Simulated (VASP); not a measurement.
# TaAl3 (I4/mmm) in VASP: a series of runs

TaAl3 is run at these levels: r2SCAN; tasks: single point.

Program: VASP 6.6.1. These are calculated values, not measurements. Logs are shortened: lines on timing, memory, paths and dates and some standing lists are left out, and cuts for length are marked.

### Step 1. The cell of the first run

It takes space group I4/mmm (No. 139, tetragonal). Conventional cell: a = 3.874 Å, b = 3.874 Å, c = 8.588 Å, α = 90.00°, β = 90.00°, γ = 90.00°. Ta (site symmetry 4/mmm) has 12 Al at 2.74 to 2.89 Å within 3.6 Å. Al (site symmetry 4/mmm) has 4 Ta at 2.74 Å and 8 Al at 2.89 Å within 3.6 Å. Al (site symmetry -4m2) has 8 Al at 2.74 to 2.89 Å and 4 Ta at 2.89 Å within 3.6 Å.

### Step 2. Single point, r2SCAN (16.11 Å³/atom)

Input file POSCAR:

```
TaAl3
1.0
   -1.9370104720      1.9370104720      4.2941914126
    1.9370104720     -1.9370104720      4.2941914126
    1.9370104720      1.9370104720     -4.2941914126
Ta Al
1 3
Direct
    0.5000000000      0.5000000000      0.0000000000
    0.0000000000      0.0000000000      0.0000000000
    0.7500000000      0.2500000000      0.5000000000
    0.2500000000      0.7500000000      0.5000000000
```

Input file INCAR.step1:

```
SYSTEM = TaAl3
ALGO = Normal
EDIFF = 1E-4
ENCUT = 520
GGA = PE
ISMEAR = 0
LASPH = .True.
LCHARG = .False.
LREAL = .False.
LWAVE = .True.
NBANDS = 18
NELM = 80
PREC = Accurate
SIGMA = 0.1
```

Input file INCAR.step2:

```
SYSTEM = TaAl3
ALGO = Normal
EDIFF = 1E-6
ENCUT = 520
ISIF = 2
ISMEAR = 0
ISTART = 1
LASPH = .True.
LCHARG = .False.
LMIXTAU = .True.
LREAL = .False.
LWAVE = .False.
METAGGA = R2SCAN
NBANDS = 18
NELM = 80
PREC = Accurate
SIGMA = 0.1
```

Input file KPOINTS:

```
k-points
0
Gamma
  16 16 16
  0 0 0
```

Potentials or basis: VASP PAW PBE potentials, release 64 (Ta_pv, Al).

Launch:

```bash
cat potpaw_PBE.64/Ta_pv/POTCAR potpaw_PBE.64/Al/POTCAR > POTCAR
cp INCAR.step1 INCAR
mpirun -np 1 vasp_std > vasp.out
cp INCAR.step2 INCAR
mpirun -np 1 vasp_std > vasp.out
```

OUTCAR:

```text
SYSTEM = TaAl3
   EDIFF = 1E-6
   ENCUT = 520
   ISIF = 2
   ISMEAR = 0
   ISTART = 1
   LASPH = .True.
   LREAL = .False.
   METAGGA = R2SCAN
   NELM = 80
   PREC = Accurate

 ion  position               nearest neighbor table
   1  0.500  0.500  0.000-   2 2.74   2 2.74   2 2.74   2 2.74   4 2.89   3 2.89   4 2.89   3 2.89
                             4 2.89   4 2.89   3 2.89   3 2.89
   2  0.000  0.000  0.000-   1 2.74   1 2.74   1 2.74   1 2.74   4 2.89   3 2.89   4 2.89   3 2.89
                             3 2.89   3 2.89   4 2.89   4 2.89
   3  0.750  0.250  0.500-   4 2.74   4 2.74   4 2.74   4 2.74   2 2.89   1 2.89   2 2.89   1 2.89
                             1 2.89   1 2.89   2 2.89   2 2.89
   4  0.250  0.750  0.500-   3 2.74   3 2.74   3 2.74   3 2.74   2 2.89   1 2.89   2 2.89   1 2.89
                             2 2.89   2 2.89   1 2.89   1 2.89

  LATTYP: Found a body centered tetragonal cell.
 ALAT       =     3.8740209440
 C/A-ratio  =     2.2169169835

  Lattice vectors:

 A1 = (  -1.9370104720,   1.9370104720,   4.2941914126)
 A2 = (   1.9370104720,  -1.9370104720,   4.2941914126)
 A3 = (   1.9370104720,   1.9370104720,  -4.2941914126)

Analysis of symmetry for initial positions (statically):
=====================================================================
 Subroutine PRICEL returns:
 Original cell was already a primitive cell.

 Routine SETGRP: Setting up the symmetry group for a
 body centered tetragonal supercell.

 Subroutine GETGRP returns: Found 16 space group operations
 (whereof 16 operations were pure point group operations)
 out of a pool of 16 trial point group operations.

The static configuration has the point symmetry D_4h.

Analysis of symmetry for dynamics (positions and initial velocities):
=====================================================================
 Subroutine PRICEL returns:
 Original cell was already a primitive cell.

 Routine SETGRP: Setting up the symmetry group for a
 body centered tetragonal supercell.

 Subroutine GETGRP returns: Found 16 space group operations
 (whereof 16 operations were pure point group operations)
 out of a pool of 16 trial point group operations.

The dynamic configuration has the point symmetry D_4h.

 Subroutine INISYM returns: Found 16 space group operations
 (whereof 16 operations are pure point group operations),
 and found     1 'primitive' translations

----------------------------------------------------------------------------------------

                                     Primitive cell

  volume of cell :      64.4474

  direct lattice vectors                    reciprocal lattice vectors
    -1.937010472  1.937010472  4.294191413     0.000000000  0.258129735  0.116436356
     1.937010472 -1.937010472  4.294191413     0.258129735  0.000000000  0.116436356
     1.937010472  1.937010472 -4.294191413     0.258129735  0.258129735  0.000000000

  length of vectors
     5.093535022  5.093535022  5.093535022     0.283175538  0.283175538  0.365050572

  position of ions in fractional coordinates (direct lattice)
     0.500000000  0.500000000  0.000000000
     0.000000000  0.000000000  0.000000000
     0.750000000  0.250000000  0.500000000
     0.250000000  0.750000000  0.500000000

  ion indices of the primitive-cell ions
   primitive index   ion index
                 1           1
                 2           2
                 3           3
                 4           4

----------------------------------------------------------------------------------------

 KPOINTS: k-points

Automatic generation of k-mesh.
 Grid dimensions read from file:
 generate k-points for:   16   16   16

 Generating k-lattice:

  Cartesian coordinates                     Fractional coordinates (reciprocal lattice)
     0.000000000  0.016133108  0.007277272     0.062500000  0.000000000  0.000000000
     0.016133108  0.000000000  0.007277272     0.000000000  0.062500000  0.000000000
     0.016133108  0.016133108  0.000000000     0.000000000  0.000000000  0.062500000

  Length of vectors
     0.017698471  0.017698471  0.022815661

  Shift w.r.t. Gamma in fractional coordinates (k-lattice)
     0.000000000  0.000000000  0.000000000

 Subroutine IBZKPT returns following result:
 ===========================================

 Found    349 irreducible k-points:

 Following reciprocal coordinates:
            Coordinates               Weight
  0.000000  0.000000  0.000000      1.000000
  0.062500 -0.000000  0.000000      8.000000
  0.125000 -0.000000  0.000000      8.000000
  0.187500 -0.000000  0.000000      8.000000
  0.250000 -0.000000  0.000000      8.000000
  0.312500 -0.000000  0.000000      8.000000
[... 16 lines left out ...]
 -0.125000  0.062500 -0.000000     16.000000
 -0.062500  0.062500  0.000000      4.000000
 [... further k-points ...]
   k-points           NKPTS =    349   k-points in BZ     NKDIM =    349   number of bands    NBANDS=     18
   number of dos      NEDOS =    301   number of ions     NIONS =      4
   total plane-waves  NPLWV =  64000
   dimension x,y,z NGX =    40 NGY =   40 NGZ =   40
   dimension x,y,z NGXF=    80 NGYF=   80 NGZF=   80
   ions per type =               1   3
   NGX,Y,Z   is equivalent  to a cutoff of  13.06, 13.06, 13.06 a.u.
   NGXF,Y,Z  is equivalent  to a cutoff of  26.11, 26.11, 26.11 a.u.
 SYSTEM =  TaAl3
   PREC   = accura    normal or accurate (medium, high low for compatibility)
   ISTART =      1    job   : 0-new  1-cont  2-samecut
   ICHARG =      0    charge: 1-file 2-atom 10-const
   ISPIN  =      1    spin polarized calculation?
   LNONCOLLINEAR =      F non collinear calculations
   LSORBIT =      F    spin-orbit coupling
   LASPH  =      T    aspherical Exc in radial PAW
   ENCUT  =  520.0 eV  38.22 Ry    6.18 a.u.   9.47  9.47  9.47*2*pi/ulx,y,z
   NELM   =     80;   NELMIN=  2; NELMDL=  0     # of ELM steps
   EDIFF  = 0.1E-05   stopping-criterion for ELM
   LREAL  =      F    real-space projection
   EDIFFG = 0.1E-04   stopping-criterion for IOM
   NSW    =      0    number of steps for IOM
   IBRION =     -1    ionic relax: 0-MD 1-quasi-New 2-CG
   NFREE  =      0    steps in history (QN), initial steepest desc. (CG)
   ISIF   =      2    stress and relaxation
   ISYM   =      2    0-nonsym 1-usesym 2-fastsym
   POTIM  = 0.5000    time-step for ionic-motion
   TEBEG  =    0.0;   TEEND  =   0.0 temperature during run
   PSTRESS=    0.0 pullay stress
   NELECT =      20.0000    total number of electrons
   NUPDOWN=      -1.0000    fix difference up-down
   EMIN   =  10.00;   EMAX   =-10.00  energy-range for DOS
   EFERMI =   0.00;   METHOD = LEGACY
   ISMEAR =     0;   SIGMA  =   0.10  broadening in eV -4-tet -1-fermi 0-gaus
   EFERMI_NEDOS =   21; number of points for ismear=-14 and -15
   IALGO  =     38    algorithm
   IMIX   =      4    mixing-type and parameters
     AMIX     =   0.40;   BMIX     =  1.00
     AMIX_MAG =   1.60;   BMIX_MAG =  1.00
  volume/ion in A,a.u.               =      16.11       108.73
  Fermi-wavevector in a.u.,A,eV,Ry     =   1.108366  2.094507 16.714409  1.228474
  Thomas-Fermi vector in A             =   2.244892
   LORBIT       =      0    0 simple, 1 ext, 2 COOP (PROOUT), +10 PAW based schemes
   METAGGA = R2SCAN    functional components
   LHFCALC =     F    Hartree Fock is set to
   AEXX    =    0.0000 exact exchange contribution
   IVDW    =     0    specifies the selected vdW correction
   LEPSILON=     F    determine dielectric tensor
   LRPA    =     F    only Hartree local field effects (RPA)
 non-spin polarized calculation
 Gauss-broadening in eV      SIGMA  =   0.10
  energy-cutoff  :      520.00
  volume of cell :       64.45
 maximum number of plane-waves:      1760
 NGX is ok and might be reduce to    40
   NGX = 19   NGY = 19   NGZ = 19

 number of electron      19.9999999 magnetization

 Free energy of the ion-electron system (eV)
  ---------------------------------------------------
  ext. energy  EPLUGINS =         0.00000000
  ---------------------------------------------------
  free energy    TOTEN  =       -70.25598128 eV

  energy without entropy =      -70.25274973  energy(sigma->0) =      -70.25436551

 E-fermi :   7.8159     XC(G=0): -11.8513

 val. band max:        7.8145883121   @ k =  -0.4375   0.4375   0.3750
 cond. band min:       7.8255780586   @ k =  -0.3750  -0.4375   0.3750
 fundamental gap:      0.0109897464
 Fermi energy:         7.8159300136

 k-point     1 :       0.0000    0.0000    0.0000
  band No.  band energies     occupation
      1     -27.7319      2.00000
      2     -27.7319      2.00000
      3     -27.5496      2.00000
      4      -3.6033      2.00000
      5       3.7538      2.00000
      6       4.6238      2.00000
[... 10 lines left out ...]
     17      12.9025      0.00000
     18      14.3670      0.00000

 k-point     2 :       0.0625   -0.0000    0.0000
  band No.  band energies     occupation
      1     -27.7338      2.00000
      2     -27.7318      2.00000
      3     -27.5495      2.00000
      4      -3.5478      2.00000
      5       3.6339      2.00000
      6       4.6393      2.00000
[... 10 lines left out ...]
     17      13.0801      0.00000
     18      14.4693      0.00000

 k-point     3 :       0.1250   -0.0000    0.0000
  band No.  band energies     occupation
      1     -27.7389      2.00000
      2     -27.7315      2.00000
      3     -27.5492      2.00000
      4      -3.3819      2.00000
      5       3.3579      2.00000
      6       4.4565      2.00000
[... 10 lines left out ...]
     17      13.5042      0.00000
     18      14.7502      0.00000

 k-point     4 :       0.1875   -0.0000    0.0000
  band No.  band energies     occupation
      1     -27.7466      2.00000
      2     -27.7309      2.00000
      3     -27.5489      2.00000
      4      -3.1086      2.00000
      5       2.9909      2.00000
      6       4.0292      2.00000
[... 375 lines left out ...]
      4      -3.1094      2.00000
      5       3.2863      2.00000
      6       4.1413      2.00000
[... 10 lines left out ...]
     17      13.5647      0.00000
     18      14.5316      0.00000

 k-point    23 :      -0.1250    0.0625   -0.0000
  band No.  band energies     occupation
      1     -27.7388      2.00000
      2     -27.7332      2.00000
      3     -27.5490      2.00000
      4      -3.3641      2.00000
      5       3.7116      2.00000
      6       4.3280      2.00000
[... 10 lines left out ...]
     17      13.5168      0.00000
     18      14.4658      0.00000

 k-point    24 :      -0.0625    0.0625    0.0000
  band No.  band energies     occupation
      1     -27.7338      2.00000
      2     -27.7335      2.00000
      3     -27.5493      2.00000
      4      -3.5111      2.00000
      5       3.8374      2.00000
      6       4.4210      2.00000
[... 10 lines left out ...]
     17      13.1426      0.00000
     18      14.5225      0.00000

 [... further k-points ...]
[... 5 lines left out ...]
  --------------------------------------------------------------------------------------
  -------------------------------------------------------------------------------------
  Total       -1.6884986     -1.6884986     -1.6572523     -0.0000000     -0.0000000     -0.0000000
  in kB      -41.9764737    -41.9764737    -41.1996847     -0.0000000     -0.0000000     -0.0000000
  external PRESSURE =     -41.7175440 kB  Pullay stress =       0.0000000 kB

 VOLUME and BASIS-vectors are now :
 -----------------------------------------------------------------------------
  energy-cutoff  :      520.00
  volume of cell :       64.45
      direct lattice vectors                 reciprocal lattice vectors
    -1.937010472  1.937010472  4.294191413     0.000000000  0.258129735  0.116436356
     1.937010472 -1.937010472  4.294191413     0.258129735  0.000000000  0.116436356
     1.937010472  1.937010472 -4.294191413     0.258129735  0.258129735  0.000000000

 POSITION                                       TOTAL-FORCE (eV/Angst)
 -----------------------------------------------------------------------------------
      0.00000      0.00000      4.29419        -0.000000     -0.000000      0.000000
      0.00000      0.00000      0.00000        -0.000000     -0.000000      0.000000
     -0.00000      1.93701      2.14710         0.000000     -0.000000      0.000000
      1.93701     -0.00000      2.14710         0.000000      0.000000     -0.000000
 -----------------------------------------------------------------------------------
    total drift:                               -0.000000     -0.000000      0.000000

  FREE ENERGIE OF THE ION-ELECTRON SYSTEM (eV)
  ---------------------------------------------------
  free  energy   TOTEN  =       -70.2559812849 eV

  energy  without entropy=      -70.2527497329  energy(sigma->0) =      -70.25436551
```

Wall time 11 min (1 thread of Intel Xeon 6975P-C (Granite Rapids), shared host); peak memory 0.54 GiB.

What came out:

| Quantity | Value |
| --- | --- |
| Free energy | -70.2560 eV |
| Pressure | -4.2 GPa |
| Band gap on the k mesh | zero (bands 10 and 11 overlap by 0.45 eV) |

Caveat: the cell stands under tension; the PAW data sets were made with another functional, which shifts forces and pressure a little; spin-orbit coupling is left out, which moves the levels of the heavy elements.

(Part 1 of 3 ends here.)
